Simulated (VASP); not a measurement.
# PbO: binding between layers, by functional

PbO, P4/nmm (no. 129), 4 atoms in the cell.

| Functional | Binding energy, rigid layers (meV/Å²) | Best gap between layers (Å) | Time (s) |
|---|---|---|---|
| vdW-DF3-opt1 | 20 | 2.6 | 355 |
| vdW-DF3-opt2 | 18 | 2.7 | 375 |

## Input of the first row

INCAR:
```
PREC = Accurate
ENCUT = 520
EDIFF = 1E-6
ISMEAR = 0
SIGMA = 0.02
LREAL = False
LASPH = True
GGA_COMPAT = False
ALGO = Normal
NELM = 150
ISIF = 2
LWAVE = False
LCHARG = False
GGA = BO
PARAM1 = 0.1122334456
PARAM2 = 0.1234568
IVDW_NL = 3
LUSE_VDW = True
AGGAC = 0.0
KPAR = 4
```

KPOINTS.step1:
```
k-points
0
Gamma
  5 5 5
```

KPOINTS.step3:
```
k-points
0
Gamma
  5 5 4
```

KPOINTS.step8:
```
k-points
0
Gamma
  5 5 3
```

KPOINTS.step9:
```
k-points
0
Gamma
  5 5 2
```

POSCAR.step1:
```
PbO
1.0
    3.9900000000      0.0000000000      0.0000000000
    0.0000000000      3.9900000000      0.0000000000
    0.0000000000      0.0000000000      4.7100000000
Pb O
2 2
Direct
    0.5000000000      0.0000000000      0.7447133760
    0.0000000000      0.5000000000      0.2552866240
    0.5000000000      0.5000000000      0.0000000000
    0.0000000000      0.0000000000      0.0000000000
```

POSCAR.step2:
```
PbO
1.0
    3.9900000000      0.0000000000      0.0000000000
    0.0000000000      3.9900000000      0.0000000000
    0.0000000000      0.0000000000      4.8600000000
Pb O
2 2
Direct
    0.5000000000      0.0000000000      0.7525925930
    0.0000000000      0.5000000000      0.2474074070
    0.5000000000      0.5000000000      0.0000000000
    0.0000000000      0.0000000000      0.0000000000
```

POSCAR.step3:
```
PbO
1.0
    3.9900000000      0.0000000000      0.0000000000
    0.0000000000      3.9900000000      0.0000000000
    0.0000000000      0.0000000000      5.0100000000
Pb O
2 2
Direct
    0.5000000000      0.0000000000      0.7600000000
    0.0000000000      0.5000000000      0.2400000000
    0.5000000000      0.5000000000      0.0000000000
    0.0000000000      0.0000000000      0.0000000000
```

POSCAR.step4:
```
PbO
1.0
    3.9900000000      0.0000000000      0.0000000000
    0.0000000000      3.9900000000      0.0000000000
    0.0000000000      0.0000000000      5.1600000000
Pb O
2 2
Direct
    0.5000000000      0.0000000000      0.7669767440
    0.0000000000      0.5000000000      0.2330232560
    0.5000000000      0.5000000000      0.0000000000
    0.0000000000      0.0000000000      0.0000000000
```

POSCAR.step5:
```
PbO
1.0
    3.9900000000      0.0000000000      0.0000000000
    0.0000000000      3.9900000000      0.0000000000
    0.0000000000      0.0000000000      5.3100000000
Pb O
2 2
Direct
    0.5000000000      0.0000000000      0.7735593220
    0.0000000000      0.5000000000      0.2264406780
    0.5000000000      0.5000000000      0.0000000000
    0.0000000000      0.0000000000      0.0000000000
```

POSCAR.step6:
```
PbO
1.0
    3.9900000000      0.0000000000      0.0000000000
    0.0000000000      3.9900000000      0.0000000000
    0.0000000000      0.0000000000      5.6100000000
Pb O
2 2
Direct
    0.5000000000      0.0000000000      0.7856684490
    0.0000000000      0.5000000000      0.2143315510
    0.5000000000      0.5000000000      0.0000000000
    0.0000000000      0.0000000000      0.0000000000
```

POSCAR.step7:
```
PbO
1.0
    3.9900000000      0.0000000000      0.0000000000
    0.0000000000      3.9900000000      0.0000000000
    0.0000000000      0.0000000000      6.2100000000
Pb O
2 2
Direct
    0.5000000000      0.0000000000      0.8063768120
    0.0000000000      0.5000000000      0.1936231880
    0.5000000000      0.5000000000      0.0000000000
    0.0000000000      0.0000000000      0.0000000000
```

POSCAR.step8:
```
PbO
1.0
    3.9900000000      0.0000000000      0.0000000000
    0.0000000000      3.9900000000      0.0000000000
    0.0000000000      0.0000000000      8.0100000000
Pb O
2 2
Direct
    0.5000000000      0.0000000000      0.8498876400
    0.0000000000      0.5000000000      0.1501123600
    0.5000000000      0.5000000000      0.0000000000
    0.0000000000      0.0000000000      0.0000000000
```

POSCAR.step9:
```
PbO
1.0
    3.9900000000      0.0000000000      0.0000000000
    0.0000000000      3.9900000000      0.0000000000
    0.0000000000      0.0000000000     13.0100000000
Pb O
2 2
Direct
    0.5000000000      0.0000000000      0.9075787860
    0.0000000000      0.5000000000      0.0924212140
    0.5000000000      0.5000000000      0.0000000000
    0.0000000000      0.0000000000      0.0000000000
```

Commands (each step's output is kept before the next begins):
```
cat potpaw_PBE.64/Pb_d/POTCAR potpaw_PBE.64/O/POTCAR > POTCAR
cp KPOINTS.step1 KPOINTS
cp POSCAR.step1 POSCAR
mpirun -np 4 vasp_std > vasp.out
rm WAVECAR CHG
cp POSCAR.step2 POSCAR
mpirun -np 4 vasp_std > vasp.out
rm WAVECAR CHG
cp KPOINTS.step3 KPOINTS
cp POSCAR.step3 POSCAR
mpirun -np 4 vasp_std > vasp.out
rm WAVECAR CHG
cp POSCAR.step4 POSCAR
mpirun -np 4 vasp_std > vasp.out
rm WAVECAR CHG
cp POSCAR.step5 POSCAR
mpirun -np 4 vasp_std > vasp.out
rm WAVECAR CHG
cp POSCAR.step6 POSCAR
mpirun -np 4 vasp_std > vasp.out
rm WAVECAR CHG
cp POSCAR.step7 POSCAR
mpirun -np 4 vasp_std > vasp.out
rm WAVECAR CHG
cp KPOINTS.step8 KPOINTS
cp POSCAR.step8 POSCAR
mpirun -np 4 vasp_std > vasp.out
rm WAVECAR CHG
cp KPOINTS.step9 KPOINTS
cp POSCAR.step9 POSCAR
mpirun -np 4 vasp_std > vasp.out
```

Changes of the last row against the first:
```
(all steps)
- GGA = BO
- PARAM1 = 0.1122334456
- PARAM2 = 0.1234568
- IVDW_NL = 3
+ GGA = MK
+ PARAM1 = 0.1234568
+ PARAM2 = 0.58
+ IVDW_NL = 4
+ ZAB_VDW = -1.8867
```

VASP 6.6.1 took 355 s on 4 cores (Intel Xeon 6975P-C (Granite Rapids)), a shared host.
